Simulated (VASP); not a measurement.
# Vibrations of Te2Pd (Merenskyite): a test of the settings, part 2 of 2

How far do the zone-centre frequencies of Te2Pd (Merenskyite) depend on the numerical settings? The starting structure is a measured crystal structure from the Crystallography Open Database.

VASP 6.6.1.

Results so far: reference Eu 189.4 cm⁻¹; a 6×6×4 mesh Eu 190.3 cm⁻¹.

The database entry behind the starting cell has ideal inner coordinates that were not refined, so it need not match the best structure at ambient conditions.

## 4. Modes with a cutoff of 250 eV

Level of this step: LDA; plane waves and PAW (Te, Pd) (VASP).

Against step 2 the input has ENCUT = 250.

The input, INCAR:

```
SYSTEM = Te2Pd
PREC = Accurate
ENCUT = 250
EDIFF = 1E-08
NELM = 100
ISMEAR = 1
SIGMA = 0.15
LREAL = .FALSE.
ALGO = Normal
GGA = CA
NBANDS = 17
LORBIT = 11
LWAVE = .FALSE.
LCHARG = .FALSE.
KPAR = 4
IBRION = 8
ISIF = 2
```

The input, POSCAR:

```
Te2Pd
1.0
    4.0069624679      0.0000000000      0.0000000000
   -2.0034812340      3.4701312893      0.0000000000
    0.0000000000      0.0000000000      5.0550133126
Te Pd
2 1
Direct
    0.6666666667      0.3333333333      0.7328650856
    0.3333333333      0.6666666667      0.2671349144
    0.0000000000      0.0000000000      0.0000000000
```

The input, KPOINTS:

```
Automatic mesh
0
Gamma
10 10 8
0 0 0
```

The projector-augmented-wave data sets are Te and Pd (LDA family, release 64).

Launch:

```
$ mpirun -np 4 vasp_std
```

Log:

```text
[... set-up lines as in an earlier step ...]
 entering main loop
       N       E                     dE             d eps       ncg     rms          rms(c)
DAV:   1     0.576425262526E+02    0.57643E+02   -0.60621E+03  3444   0.590E+02
DAV:   2    -0.133442705314E+02   -0.70987E+02   -0.69358E+02  4002   0.152E+02
DAV:   3    -0.155076971978E+02   -0.21634E+01   -0.21498E+01  3757   0.272E+01
DAV:   4    -0.155355524762E+02   -0.27855E-01   -0.27850E-01  4188   0.322E+00
[...]
DAV:  13    -0.152537385808E+02    0.19516E-06   -0.31845E-06  3652   0.147E-02    0.829E-03
DAV:  14    -0.152537385279E+02    0.52880E-07   -0.44874E-07  3580   0.633E-03    0.242E-03
DAV:  15    -0.152537385328E+02   -0.49545E-08   -0.26193E-08  3188   0.128E-03
   1 F= -.15253739E+02 E0= -.15253108E+02  d E =-.189275E-02
 Linear response reoptimize wavefunctions to high precision
DAV:   1    -0.152537385315E+02    0.13317E-08   -0.18636E-09  2418   0.339E-04
DAV:   2    -0.152537385315E+02   -0.25011E-10   -0.23128E-10  1795   0.939E-05
 Linear response DOF=           4
 Linear response progress:
[...]
RMM:   9    -0.257037905957E+00    0.17169E-05   -0.79348E-08 13284   0.706E-04    0.566E-05
RMM:  10    -0.257037666394E+00    0.23956E-06   -0.13152E-07 13063   0.195E-04    0.171E-05
RMM:  11    -0.257037675497E+00   -0.91026E-08    0.91138E-09 14081   0.103E-04    0.820E-06
 first order change of Fermi-energy  -0.47684E-04
 force on displaced ion       3 direction 1 :  -9.874   0.000   0.000
 Linear response progress:
  Degree of freedom:   4/  4
       N       E                     dE             d eps       ncg     rms          rms(c)
RMM:   1    -0.269022347746E+00   -0.26902E+00   -0.28107E-01  5326   0.341E+00
RMM:   2    -0.263783806487E+00    0.52385E-02   -0.63543E-03  4819   0.486E-01    0.158E-01
RMM:   3    -0.263900270118E+00   -0.11646E-03   -0.19744E-04  5209   0.942E-02    0.893E-02
RMM:   4    -0.264278495701E+00   -0.37823E-03   -0.30870E-04  5243   0.939E-02    0.162E-02
[...]
RMM:  12    -0.264212157306E+00   -0.23784E-07   -0.26513E-08  5810   0.786E-05    0.176E-06
RMM:  13    -0.264212167853E+00   -0.10546E-07   -0.16138E-08  5698   0.759E-05    0.611E-07
RMM:  14    -0.264212167801E+00    0.52047E-10   -0.87210E-09  4272   0.742E-05    0.314E-07
 first order change of Fermi-energy  -0.21042E-03
 force on displaced ion       3 direction 3 :  -0.000   0.000  -8.586
 Linear response finished
```

It took 71 s on 4 MPI ranks of Intel Xeon Platinum 8488C (Sapphire Rapids), shared host; peak memory 1.7 GiB.

Parts of OUTCAR (step 4):

```text
  Total       -0.3452535     -0.3452535     -0.3606492      0.0000000      0.0000000     -0.0000000
  in kB       -7.8698262     -7.8698262     -8.2207616      0.0000000      0.0000000     -0.0000000
  external PRESSURE =      -7.9868047 kB  Pullay stress =       0.0000000 kB

 POSITION                                       TOTAL-FORCE (eV/Angst)
 -----------------------------------------------------------------------------------
      2.00348      1.15671      3.70464        -0.000000     -0.000000     -0.003979
     -0.00000      2.31342      1.35037         0.000000      0.000000      0.003979
      0.00000      0.00000      0.00000         0.000000      0.000000      0.000000
 -----------------------------------------------------------------------------------
    total drift:                               -0.000000      0.000000     -0.000000

[... 1 part as in an earlier step ...]

[... 1 further part left out ...]
```

With a cutoff of 250 eV the modes are Eu 189.1, A2u 176.2, A1g 140.0, Eg 70.6 cm⁻¹; the largest shift is -0.3 cm⁻¹, in Eu, from the reference.

## 5. Modes with a 14×14×10 mesh

Against step 2 the input has a 14×14×10 mesh.

INCAR: that of step 4 with these lines changed.

```diff
@@ -2,3 +2,3 @@
 PREC = Accurate
-ENCUT = 250
+ENCUT = 450
 EDIFF = 1E-08
```

POSCAR is that of step 4.

The input, KPOINTS:

```
Automatic mesh
0
Gamma
14 14 10
0 0 0
```

Launch:

```
$ mpirun -np 4 vasp_std
```

Log:

```text
[... set-up lines as in an earlier step ...]
 entering main loop
       N       E                     dE             d eps       ncg     rms          rms(c)
DAV:   1     0.973847033614E+02    0.97385E+02   -0.85171E+03  7072   0.979E+02
DAV:   2    -0.114209479062E+02   -0.10881E+03   -0.10587E+03  8557   0.200E+02
DAV:   3    -0.154782567241E+02   -0.40573E+01   -0.40240E+01  8573   0.399E+01
DAV:   4    -0.155341651995E+02   -0.55908E-01   -0.55884E-01  9271   0.499E+00
[...]
DAV:  13    -0.152522180038E+02    0.27810E-06   -0.35564E-06  8022   0.160E-02    0.916E-03
DAV:  14    -0.152522179547E+02    0.49095E-07   -0.47267E-07  7794   0.664E-03    0.262E-03
DAV:  15    -0.152522179584E+02   -0.37139E-08   -0.31215E-08  7711   0.152E-03
   1 F= -.15252218E+02 E0= -.15251528E+02  d E =-.206929E-02
 Linear response reoptimize wavefunctions to high precision
DAV:   1    -0.152522179572E+02    0.12369E-08   -0.25257E-09  5772   0.459E-04
DAV:   2    -0.152522179572E+02   -0.15007E-10   -0.25439E-10  3941   0.109E-04
 Linear response DOF=           4
 Linear response progress:
[...]
RMM:  11    -0.257389718058E+00   -0.55589E-07   -0.48438E-08 32216   0.942E-05    0.154E-05
RMM:  12    -0.257389835966E+00   -0.11791E-06   -0.48037E-08 32386   0.815E-05    0.168E-06
RMM:  13    -0.257389836119E+00   -0.15353E-09   -0.33493E-08 32211   0.644E-05    0.522E-07
 first order change of Fermi-energy  -0.32794E-04
 force on displaced ion       3 direction 1 :  -9.885   0.000   0.000
 Linear response progress:
  Degree of freedom:   4/  4
       N       E                     dE             d eps       ncg     rms          rms(c)
RMM:   1    -0.268701215252E+00   -0.26870E+00   -0.27303E-01 12033   0.337E+00
RMM:   2    -0.264076415979E+00    0.46248E-02   -0.62294E-03 10632   0.514E-01    0.159E-01
RMM:   3    -0.264192655718E+00   -0.11624E-03   -0.19742E-04 11485   0.990E-02    0.926E-02
RMM:   4    -0.264613671461E+00   -0.42102E-03   -0.33353E-04 11681   0.996E-02    0.160E-02
[...]
RMM:  12    -0.264530624239E+00    0.36908E-07   -0.66612E-08 12680   0.825E-05    0.576E-06
RMM:  13    -0.264530653334E+00   -0.29095E-07   -0.62760E-08 12266   0.726E-05    0.119E-06
RMM:  14    -0.264530649427E+00    0.39068E-08   -0.48058E-08 11196   0.651E-05    0.683E-07
 first order change of Fermi-energy  -0.26774E-03
 force on displaced ion       3 direction 3 :   0.000   0.000  -8.528
 Linear response finished
```

It took 5.5 min on 4 MPI ranks; peak memory 7.1 GiB.

Parts of OUTCAR (step 5):

```text
  Total        0.0131556      0.0131556     -0.0482770     -0.0000000      0.0000000     -0.0000000
  in kB        0.2998737      0.2998737     -1.1004427     -0.0000000      0.0000000     -0.0000000
  external PRESSURE =      -0.1668985 kB  Pullay stress =       0.0000000 kB

 POSITION                                       TOTAL-FORCE (eV/Angst)
 -----------------------------------------------------------------------------------
      2.00348      1.15671      3.70464        -0.000000      0.000000     -0.001714
     -0.00000      2.31342      1.35037         0.000000      0.000000      0.001714
      0.00000      0.00000      0.00000         0.000000      0.000000     -0.000000
 -----------------------------------------------------------------------------------
    total drift:                               -0.000000      0.000000      0.000000

[... 1 part as in an earlier step ...]

[... 1 further part left out ...]
```

With a 14×14×10 mesh the modes are Eu 189.2, A2u 175.8, A1g 138.0, Eg 76.7 cm⁻¹; the largest shift is +6.0 cm⁻¹, in Eg, from the reference.

## 6. Modes with a smearing width of 0.06 eV

Against step 2 the input has SIGMA = 0.06.

INCAR: that of step 5 with these lines changed.

```diff
@@ -6,3 +6,3 @@
 ISMEAR = 1
-SIGMA = 0.15
+SIGMA = 0.06
 LREAL = .FALSE.
```

POSCAR is that of step 5.

The input, KPOINTS:

```
Automatic mesh
0
Gamma
10 10 8
0 0 0
```

Launch:

```
$ mpirun -np 4 vasp_std
```

Log:

```text
[... set-up lines as in an earlier step ...]
 entering main loop
       N       E                     dE             d eps       ncg     rms          rms(c)
DAV:   1     0.988526768814E+02    0.98853E+02   -0.84737E+03  3196   0.976E+02
DAV:   2    -0.113490975324E+02   -0.11020E+03   -0.10721E+03  3951   0.201E+02
DAV:   3    -0.154776560427E+02   -0.41286E+01   -0.40940E+01  3844   0.403E+01
DAV:   4    -0.155349783832E+02   -0.57322E-01   -0.57290E-01  4300   0.508E+00
[...]
DAV:  13    -0.152525802110E+02    0.36307E-06   -0.34157E-06  3631   0.157E-02    0.840E-03
DAV:  14    -0.152525801851E+02    0.25896E-07   -0.43508E-07  3506   0.610E-03    0.195E-03
DAV:  15    -0.152525801859E+02   -0.82332E-09   -0.26639E-08  3387   0.144E-03
   1 F= -.15252580E+02 E0= -.15252365E+02  d E =-.646222E-03
 Linear response reoptimize wavefunctions to high precision
DAV:   1    -0.152525801858E+02    0.10482E-09   -0.17008E-09  2652   0.283E-04
DAV:   2    -0.152525801858E+02   -0.33424E-10   -0.20093E-10  1800   0.891E-05
 Linear response DOF=           4
 Linear response progress:
[...]
RMM:  11    -0.257372242088E+00   -0.93387E-07    0.13838E-08 13830   0.105E-04    0.164E-05
RMM:  12    -0.257372363132E+00   -0.12104E-06    0.39564E-08 13882   0.938E-05    0.215E-06
RMM:  13    -0.257372361302E+00    0.18294E-08    0.20861E-08 14034   0.786E-05    0.591E-07
 first order change of Fermi-energy  -0.53428E-04
 force on displaced ion       3 direction 1 :  -9.958   0.000   0.000
 Linear response progress:
  Degree of freedom:   4/  4
       N       E                     dE             d eps       ncg     rms          rms(c)
RMM:   1    -0.268737553273E+00   -0.26874E+00   -0.27331E-01  5454   0.338E+00
RMM:   2    -0.264087707238E+00    0.46498E-02   -0.62356E-03  4807   0.514E-01    0.159E-01
RMM:   3    -0.264205884944E+00   -0.11818E-03   -0.19760E-04  5196   0.990E-02    0.928E-02
RMM:   4    -0.264629436607E+00   -0.42355E-03   -0.33333E-04  5269   0.996E-02    0.160E-02
[...]
RMM:  12    -0.264546446357E+00    0.41037E-07   -0.56399E-08  5842   0.989E-05    0.637E-06
RMM:  13    -0.264546476006E+00   -0.29650E-07   -0.55602E-08  5688   0.887E-05    0.141E-06
RMM:  14    -0.264546478063E+00   -0.20563E-08   -0.47849E-08  5354   0.809E-05    0.787E-07
 first order change of Fermi-energy  -0.26323E-03
 force on displaced ion       3 direction 3 :  -0.000   0.000  -8.540
 Linear response finished
```

The job ended after 2.6 min (4 MPI ranks; peak memory 3.3 GiB).

From OUTCAR (step 6):

```text
  Total       -0.0104148     -0.0104148      0.0298712      0.0000000     -0.0000000     -0.0000000
  in kB       -0.2373988     -0.2373988      0.6808943      0.0000000     -0.0000000     -0.0000000
  external PRESSURE =       0.0686989 kB  Pullay stress =       0.0000000 kB

 POSITION                                       TOTAL-FORCE (eV/Angst)
 -----------------------------------------------------------------------------------
      2.00348      1.15671      3.70464        -0.000000     -0.000000      0.004375
     -0.00000      2.31342      1.35037         0.000000      0.000000     -0.004375
      0.00000      0.00000      0.00000        -0.000000      0.000000      0.000000
 -----------------------------------------------------------------------------------
    total drift:                               -0.000000      0.000000      0.000000

[... 2 parts as in an earlier step ...]
```

With a smearing width of 0.06 eV the modes are Eu 189.9, A2u 175.9, A1g 141.9, Eg 52.2 cm⁻¹; the largest shift is -18.5 cm⁻¹, in Eg, from the reference.

## 7. Modes with finite displacements

Against step 2 the input has IBRION = 6, NFREE = 2 and POTIM = 0.015 (also changed: NSW).

INCAR: that of step 6 with these lines changed.

```diff
@@ -6,3 +6,3 @@
 ISMEAR = 1
-SIGMA = 0.06
+SIGMA = 0.15
 LREAL = .FALSE.
@@ -15,3 +15,6 @@
 KPAR = 4
-IBRION = 8
+IBRION = 6
+NFREE = 2
+POTIM = 0.015
+NSW = 1
 ISIF = 2
```

POSCAR is that of step 6.

KPOINTS is that of step 6.

Launch:

```
$ mpirun -np 4 vasp_std
```

Log:

```text
[... set-up lines as in an earlier step ...]
 entering main loop
       N       E                     dE             d eps       ncg     rms          rms(c)
[... 15 cycles as in an earlier step ...]
   1 F= -.15253748E+02 E0= -.15253119E+02  d E =-.188657E-02
[... from here on, the cycles between the ionic steps are left out ...]
   2 F= -.15253338E+02 E0= -.15252735E+02  d E =-.180969E-02
   3 F= -.15253338E+02 E0= -.15252735E+02  d E =-.180969E-02
   4 F= -.15252984E+02 E0= -.15252389E+02  d E =-.178486E-02
   5 F= -.15252997E+02 E0= -.15252315E+02  d E =-.204427E-02
   6 F= -.15252634E+02 E0= -.15252004E+02  d E =-.188974E-02
   7 F= -.15252634E+02 E0= -.15252004E+02  d E =-.188974E-02
   8 F= -.15252786E+02 E0= -.15252157E+02  d E =-.188525E-02
   9 F= -.15252786E+02 E0= -.15252157E+02  d E =-.188524E-02
 Finite differences progress:
  Degree of freedom:   4/  4
  Displacement:        2/  2
  Total:               8/  8
```

It took 2.6 min on 4 MPI ranks; peak memory 2.6 GiB; 11 min of CPU time.

OUTCAR, selected parts (step 7):

```text
  Total        0.0011431      0.0011431     -0.0017643     -0.0000000      0.0000000     -0.0000000
  in kB        0.0260572      0.0260572     -0.0402156     -0.0000000      0.0000000     -0.0000000
  external PRESSURE =       0.0039663 kB  Pullay stress =       0.0000000 kB

 POSITION                                       TOTAL-FORCE (eV/Angst)
 -----------------------------------------------------------------------------------
      2.00348      1.15671      3.70464         0.000000      0.000000     -0.065060
     -0.00000      2.31342      1.35037        -0.000000      0.000000     -0.063376
      0.00000      0.00000     -0.01500        -0.000000      0.000000      0.128436
 -----------------------------------------------------------------------------------
    total drift:                               -0.000000      0.000000     -0.000120

  FREE ENERGIE OF THE ION-ELECTRON SYSTEM (eV)
  ---------------------------------------------------
  free  energy   TOTEN  =       -15.2527855874 eV

  energy  without entropy=      -15.2509003432  energy(sigma->0) =      -15.25215717

[... 2 parts as in an earlier step ...]

[... 1 further part left out ...]
[key lines of the parts left out:]
E-fermi :   8.6302
```

The last energy, forces and stress in OUTCAR belong to the last displaced cell, not to that of POSCAR.

With finite displacements the modes are Eu 189.4, A2u 176.1, A1g 139.9, Eg 70.9 cm⁻¹; the largest shift is +0.2 cm⁻¹, in Eg, from the reference.

## 8. All runs side by side

```
                        run     Eu    A2u    A1g    Eg                method  core minutes
                  reference  189.4  176.1  140.0  70.7   perturbation theory          10.0
               a 6×6×4 mesh  190.3  173.9  132.0  65.3   perturbation theory          3.53
         a cutoff of 250 eV  189.1  176.2  140.0  70.6   perturbation theory          4.73
            a 14×14×10 mesh  189.2  175.8  138.0  76.7   perturbation theory          22.1
a smearing width of 0.06 eV  189.9  175.9  141.9  52.2   perturbation theory          10.5
       finite displacements  189.4  176.1  139.9  70.9  finite displacements          10.6
```

Modes are in cm⁻¹, degenerate ones as one, matched between runs by symmetry and order. A number in brackets counts the listed modes of one symmetry from the lowest. The symmetry labels come from an automatic analysis and can be wrong where levels nearly coincide. Core minutes are wall time times ranks of the run shown, on a shared host.

## 9. Results

* Eu, reference: 189.4 cm⁻¹
* Eg, reference: 70.7 cm⁻¹
* Eu, a 6×6×4 mesh: 190.3 cm⁻¹
* Eg, a 6×6×4 mesh: 65.3 cm⁻¹
* Eu, a cutoff of 250 eV: 189.1 cm⁻¹
* Eg, a cutoff of 250 eV: 70.6 cm⁻¹
* Eu, a 14×14×10 mesh: 189.2 cm⁻¹
* Eg, a 14×14×10 mesh: 76.7 cm⁻¹
* Eu, a smearing width of 0.06 eV: 189.9 cm⁻¹
* Eg, a smearing width of 0.06 eV: 52.2 cm⁻¹
* Eu, finite displacements: 189.4 cm⁻¹
* Eg, finite displacements: 70.9 cm⁻¹

The largest change comes with a smearing width of 0.06 eV: -18.5 cm⁻¹ in Eg. On finer settings the modes change by up to +6.0 cm⁻¹ in Eg with a 14×14×10 mesh. So the reference isn't converged for Eg. These runs have no gap; if the crystal is a semiconductor, they miss the splitting of its polar modes and hang more on mesh and smearing. Other changes move the modes by more: -8.0 cm⁻¹ in A1g with a 6×6×4 mesh and -18.5 cm⁻¹ in Eg with a smearing width of 0.06 eV. Further runs on this material are not shown.

[Lines on the potential files, build, host, timing and source positions are cut from VASP's logs without a mark.]

[Logs are printed without paths, hosts, clocks, repeated set-up lines and the standing remarks that a program may print on its own settings, such as how far it seeks lower states.]

[Hosts, paths, dates, database ids (printed as entryN), source tags and the programs' standing remarks are cut or masked in the printed files.]
